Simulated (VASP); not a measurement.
# Ba3PN (Pm-3m) in VASP: notebook, part 2 of 2

VASP 6.6.1.

## Step 3: Relaxation of cell and atoms, r2SCAN, target pressure 6 GPa, at which the enthalpy is minimised

Input file POSCAR:

```
Ba3PN
1.0
    5.4507260000      0.0000000000      0.0000000000
    0.0000000000      5.4507260000      0.0000000000
    0.0000000000      0.0000000000      5.4507260000
Ba P N
3 1 1
Direct
    0.0000000000      0.5000000000      0.5000000000
    0.5000000000      0.0000000000      0.5000000000
    0.5000000000      0.5000000000      0.0000000000
    0.0000000000      0.0000000000      0.0000000000
    0.5000000000      0.5000000000      0.5000000000
```

Input file INCAR.step1:

```
SYSTEM = Ba3PN
ALGO = Normal ; EDIFF = 1E-4
ENCUT = 600 ; GGA = PE
ISMEAR = -1 ; LASPH = .True.
LCHARG = .False. ; LREAL = .False.
LWAVE = .True. ; NELM = 100
PREC = Accurate ; SIGMA = 0.02
```

Input file INCAR.step2:

```
SYSTEM = Ba3PN
ALGO = Normal ; EDIFF = 1E-6
EDIFFG = -0.02 ; ENCUT = 600
IBRION = 2 ; ISIF = 3
ISMEAR = -1 ; ISTART = 1
LASPH = .True. ; LCHARG = .False.
LMIXTAU = .True. ; LREAL = .False.
LWAVE = .False. ; METAGGA = R2SCAN
NELM = 100 ; NSW = 80
PREC = Accurate ; PSTRESS = 60.0
SIGMA = 0.02
```

Input file KPOINTS:

```
k-points
0
Gamma
  4 4 4
  0 0 0
```

Potentials or basis: VASP PAW PBE potentials, release 64 (Ba_sv, P, N).

Launch:

```bash
$ cat potpaw_PBE.64/Ba_sv/POTCAR potpaw_PBE.64/P/POTCAR potpaw_PBE.64/N/POTCAR > POTCAR
$ cp INCAR.step1 INCAR
$ mpirun -np 1 vasp_std > vasp.out
$ cp INCAR.step2 INCAR
$ mpirun -np 1 vasp_std > vasp.out
```

OUTCAR:

```text
SYSTEM = Ba3PN
   EDIFF = 1E-6
   EDIFFG = -0.02
   ENCUT = 600
   IBRION = 2
   ISIF = 3
   ISMEAR = -1
   ISTART = 1
   LASPH = .True.
   LREAL = .False.
   METAGGA = R2SCAN
   NELM = 100
   NSW = 80
   PREC = Accurate
   PSTRESS = 60.0

 ion  position               nearest neighbor table
   1  0.000  0.500  0.500-   5 2.73   5 2.73   4 3.85   2 3.85   3 3.85   4 3.85   2 3.85   4 3.85
                             4 3.85   2 3.85   3 3.85   3 3.85   3 3.85   2 3.85
   2  0.500  0.000  0.500-   5 2.73   5 2.73   4 3.85   1 3.85   3 3.85   4 3.85   1 3.85   3 3.85
                             3 3.85   3 3.85   1 3.85   4 3.85   4 3.85   1 3.85
   3  0.500  0.500  0.000-   5 2.73   5 2.73   4 3.85   1 3.85   1 3.85   2 3.85   2 3.85   2 3.85
                             4 3.85   2 3.85   1 3.85   4 3.85   1 3.85   4 3.85
   4  0.000  0.000  0.000-   1 3.85   2 3.85   3 3.85   1 3.85   2 3.85   1 3.85   3 3.85   1 3.85
                             2 3.85   3 3.85   2 3.85   3 3.85
   5  0.500  0.500  0.500-   1 2.73   2 2.73   3 2.73   3 2.73   2 2.73   1 2.73

  LATTYP: Found a simple cubic cell.
 ALAT       =     5.4507260000

  Lattice vectors:

 A1 = (   5.4507260000,   0.0000000000,   0.0000000000)
 A2 = (   0.0000000000,   5.4507260000,   0.0000000000)
 A3 = (   0.0000000000,   0.0000000000,   5.4507260000)

Analysis of symmetry for initial positions (statically):
=====================================================================
 Subroutine PRICEL returns:
 Original cell was already a primitive cell.

 Routine SETGRP: Setting up the symmetry group for a
[... 133 lines left out ...]
  Fermi-wavevector in a.u.,A,eV,Ry     =   1.027166  1.941062 14.355088  1.055069
  Thomas-Fermi vector in A             =   2.161096
   LORBIT       =      0    0 simple, 1 ext, 2 COOP (PROOUT), +10 PAW based schemes
   METAGGA = R2SCAN    functional components
   LHFCALC =     F    Hartree Fock is set to
   AEXX    =    0.0000 exact exchange contribution
   IVDW    =     0    specifies the selected vdW correction
   LEPSILON=     F    determine dielectric tensor
   LRPA    =     F    only Hartree local field effects (RPA)
 conjugate gradient relaxation of ions
 non-spin polarized calculation
  energy-cutoff  :      600.00
  volume of cell :      161.94
 maximum number of plane-waves:      5449
 NGX is ok and might be reduce to    48
   NGX = 21   NGY = 21   NGZ = 21

--------------------------------------- Ionic step        1  -------------------------------------------

 number of electron      39.9999999 magnetization

 Free energy of the ion-electron system (eV)
  ---------------------------------------------------
  ext. energy  EPLUGINS =         0.00000000
  ---------------------------------------------------
  free energy    TOTEN  =      -101.21932609 eV

  energy without entropy =     -101.21882572  energy(sigma->0) =     -101.21907591

 E-fermi :   3.1083     XC(G=0):  -9.1420

 val. band max:        3.0397525179   @ k =   0.0000   0.0000   0.0000
 cond. band min:       3.1683419365   @ k =   0.0000   0.0000   0.0000
 fundamental gap:      0.1285894186
 Fermi energy:         3.1082665540
[... 626 lines left out ...]
--------------------------------------- Ionic step        3  -------------------------------------------

 number of electron      40.0000000 magnetization

 Free energy of the ion-electron system (eV)
  ---------------------------------------------------
  ext. energy  EPLUGINS =         0.00000000
  ---------------------------------------------------
  free energy    TOTEN  =      -100.93874362 eV

  energy without entropy =     -100.93752685  energy(sigma->0) =     -100.93813523

 E-fermi :   3.8136     XC(G=0):  -9.6897

 val. band max:        3.6911313698   @ k =   0.0000   0.0000   0.0000
 cond. band min:       3.8272976573   @ k =   0.0000   0.0000   0.0000
 fundamental gap:      0.1361662875
 Fermi energy:         3.8135732816
[... 304 lines left out ...]
  energy  without entropy=     -100.9375268456  energy(sigma->0) =     -100.93813523

  enthalpy is  TOTEN    =       -95.5772491455 eV   P V=        5.3614944724

 reached required accuracy - stopping structural energy minimisation
```

OSZICAR.step1:

```text
N       E                     dE             d eps       ncg     rms          rms(c)
DAV:   1     0.324768357804E+03    0.32477E+03   -0.19277E+04   480   0.160E+03
DAV:   2    -0.173576615267E+01   -0.32650E+03   -0.32250E+03   760   0.293E+02
DAV:   3    -0.277909792423E+02   -0.26055E+02   -0.26019E+02   552   0.879E+01
DAV:   4    -0.286266721902E+02   -0.83569E+00   -0.83517E+00   752   0.144E+01
DAV:   5    -0.286392117946E+02   -0.12540E-01   -0.12536E-01   632   0.167E+00    0.129E+01
DAV:   6    -0.228767374231E+02    0.57625E+01   -0.49945E+01   616   0.238E+01    0.805E+00
DAV:   7    -0.224671875204E+02    0.40955E+00   -0.65268E+00   544   0.896E+00    0.347E+00
DAV:   8    -0.222843979034E+02    0.18279E+00   -0.13923E+00   640   0.575E+00    0.128E+00
DAV:   9    -0.222647575501E+02    0.19640E-01   -0.27066E-01   616   0.190E+00    0.509E-01
DAV:  10    -0.222731342009E+02   -0.83767E-02   -0.98098E-02   640   0.977E-01    0.549E-01
DAV:  11    -0.222688865795E+02    0.42476E-02   -0.12136E-02   592   0.365E-01    0.240E-01
DAV:  12    -0.222685067039E+02    0.37988E-03   -0.18649E-03   672   0.156E-01    0.123E-01
DAV:  13    -0.222682837923E+02    0.22291E-03   -0.12348E-03   552   0.983E-02    0.301E-02
DAV:  14    -0.222682862522E+02   -0.24599E-05   -0.46681E-05   424   0.360E-02
   1 F= -.22268286E+02 E0= -.22267253E+02  d E =-.206565E-02
```

Wall time 4.8 min (1 thread of Intel Xeon 6975P-C (Granite Rapids), shared host); peak memory 0.38 GiB.

Results:

| Quantity | Value |
| --- | --- |
| Free energy | -100.9387 eV |
| Relaxed volume | 28.63 Å³/atom |
| Relaxed cell | a = 5.231 Å, b = 5.231 Å, c = 5.231 Å, α = 90.00°, β = 90.00°, γ = 90.00° |
| Space group after relaxing (to 0.1 Å) | Pm-3m (No. 221) |
| Energy change on relaxing (the run minimises the enthalpy) | +56.1 meV/atom |
| Ionic steps | 3 |
| Pressure after relaxing | 5.9 GPa |
| Band gap on the k mesh | zero (filled and empty bands touch) |

The path:
| step | energy change (eV) | largest force (eV/Å) | pressure (GPa) | volume (Å³) |
| --- | --- | --- | --- | --- |
| 1 | 0.0000 | 0.0000 | -0.47 | 161.94 |
| 2 | 0.8174 | 0.0000 | 11.54 | 133.16 |
| 3 | 0.2806 | 0.0000 | 5.93 | 143.17 |

Final structure:
```
Ba P N
1.0
     5.23137    0.00000    0.00000
     0.00000    5.23137    0.00000
     0.00000    0.00000    5.23137
Ba P N
3 1 1
Direct
  0.00000 0.50000 0.50000
  0.50000 0.00000 0.50000
  0.50000 0.50000 0.00000
  0.00000 0.00000 0.00000
  0.50000 0.50000 0.50000
```

Caveat: the cell is relaxed towards a set pressure, so the run minimises the enthalpy, not the energy; semilocal functionals underestimate gaps, and a narrow one can read as zero; the PAW data sets were made with another functional, which shifts forces and pressure a little; spin-orbit coupling is left out, which moves the levels of the heavy elements.

## Step 4: Relaxation of cell and atoms, r2SCAN, target pressure 8 GPa, at which the enthalpy is minimised

POSCAR is that of step 3.

Input file INCAR.step1:

```
  PREC = Accurate
  ENCUT = 600
  ISMEAR = -1
  SIGMA = 0.02
  LREAL = F
  LASPH = T
  NELM = 60
  GGA = PE
  ALGO = Normal
  EDIFF = 1E-4
  LWAVE = T
  LCHARG = F
```

Input file INCAR.step2:

```
  PREC = Accurate
  ENCUT = 600
  EDIFF = 1E-6
  ISMEAR = -1
  SIGMA = 0.02
  LREAL = F
  LASPH = T
  NELM = 60
  ALGO = Normal
  ISIF = 3
  LWAVE = F
  LCHARG = F
  METAGGA = R2SCAN
  LMIXTAU = T
  IBRION = 2
  NSW = 80
  EDIFFG = -0.02
  PSTRESS = 80.0
  ISTART = 1
```

Input file KPOINTS:

```
Automatic mesh
0
Gamma
  4 4 4
```

Launch:

```bash
$ cat potpaw_PBE.64/Ba_sv/POTCAR potpaw_PBE.64/P/POTCAR potpaw_PBE.64/N/POTCAR > POTCAR
$ cp INCAR.step1 INCAR
$ mpirun -np 1 vasp_std > vasp.out
$ cp INCAR.step2 INCAR
$ mpirun -np 1 vasp_std > vasp.out
```

It took 5.9 min on 1 thread of Intel Xeon 6975P-C (Granite Rapids), shared host; peak memory 0.38 GiB.

It converged, with:

```yaml
Free_energy: -100.7525 eV
Relaxed_volume: 27.78 Å³/atom
Relaxed_cell: a = 5.179 Å, b = 5.179 Å, c = 5.179 Å, α = 90.00°, β = 90.00°, γ = 90.00°
Space_group_after_relaxing_to_0.1_Å: Pm-3m (No. 221)
Energy_change_on_relaxing_the_run_minimises_the_enthalpy: +93.4 meV/atom
Ionic_steps: 4
Pressure_after_relaxing: 8.1 GPa
Band_gap_on_the_k_mesh: zero (filled and empty bands touch)
```

The path:
| step | energy change (eV) | largest force (eV/Å) | pressure (GPa) | volume (Å³) |
| --- | --- | --- | --- | --- |
| 1 | 0.0000 | 0.0000 | -0.47 | 161.94 |
| 2 | 1.5507 | 0.0000 | 17.59 | 125.02 |
| 3 | 0.4454 | 0.0000 | 7.87 | 139.33 |
| 4 | 0.4669 | 0.0000 | 8.11 | 138.90 |

Final structure:
```yaml
crystal:
  lattice:
    - [5.17889, 0.00000, 0.00000]
    - [0.00000, 5.17889, 0.00000]
    - [0.00000, 0.00000, 5.17889]
  atoms:
    - { symbol: Ba, position: [0.00000, 0.50000, 0.50000] }
    - { symbol: Ba, position: [0.50000, 0.00000, 0.50000] }
    - { symbol: Ba, position: [0.50000, 0.50000, 0.00000] }
    - { symbol: P, position: [0.00000, 0.00000, 0.00000] }
    - { symbol: N, position: [0.50000, 0.50000, 0.50000] }
```

Levels at points of the mesh, in eV from the Fermi level:
| k point | band 18 | band 19 | band 20 | band 21 | band 22 | band 23 |
| --- | --- | --- | --- | --- | --- | --- |
| (0.00, 0.00, 0.00) | -0.23 | -0.23 | 0.01 | 0.01 | 0.01 | 0.19 |
| (0.50, 0.00, 0.00) | -1.85 | -0.33 | -0.33 | 0.78 | 1.49 | 2.22 |
| (0.50, 0.50, 0.00) | -2.17 | -2.17 | -0.68 | 2.39 | 2.39 | 2.99 |
| (0.50, 0.50, 0.50) | -1.42 | -1.42 | -1.42 | 1.77 | 1.77 | 1.77 |

Caveat: the cell is relaxed towards a set pressure, so the run minimises the enthalpy, not the energy; semilocal functionals underestimate gaps, and a narrow one can read as zero; the PAW data sets were made with another functional, which shifts forces and pressure a little; spin-orbit coupling is left out, which moves the levels of the heavy elements.

## Step 5: Overview

| cell | gap on the mesh (eV) | pressure (GPa) |
| --- | --- | --- |
| relaxed to 4 GPa | none | 4.0 |
| relaxed to 6 GPa | none | 5.9 |
| relaxed to 8 GPa | none | 8.1 |

Alike in all rows: task relaxation of cell and atoms; level r2SCAN; potentials or basis VASP PAW PBE potentials, release 64 (Ba_sv, P, N); no spin polarisation; k mesh 4 × 4 × 4; cutoff (eV) 600; smearing fermi-dirac 0.02 eV.

Caveats: the cell is relaxed towards a set pressure, so the run minimises the enthalpy, not the energy; semilocal functionals underestimate gaps, and a narrow one can read as zero; the PAW data sets were made with another functional, which shifts forces and pressure a little; spin-orbit coupling is left out, which moves the levels of the heavy elements.

Absolute energies hang on the potentials; compare differences alone.

The gap in the log of VASP goes by the Fermi energy; the results here count the filled bands.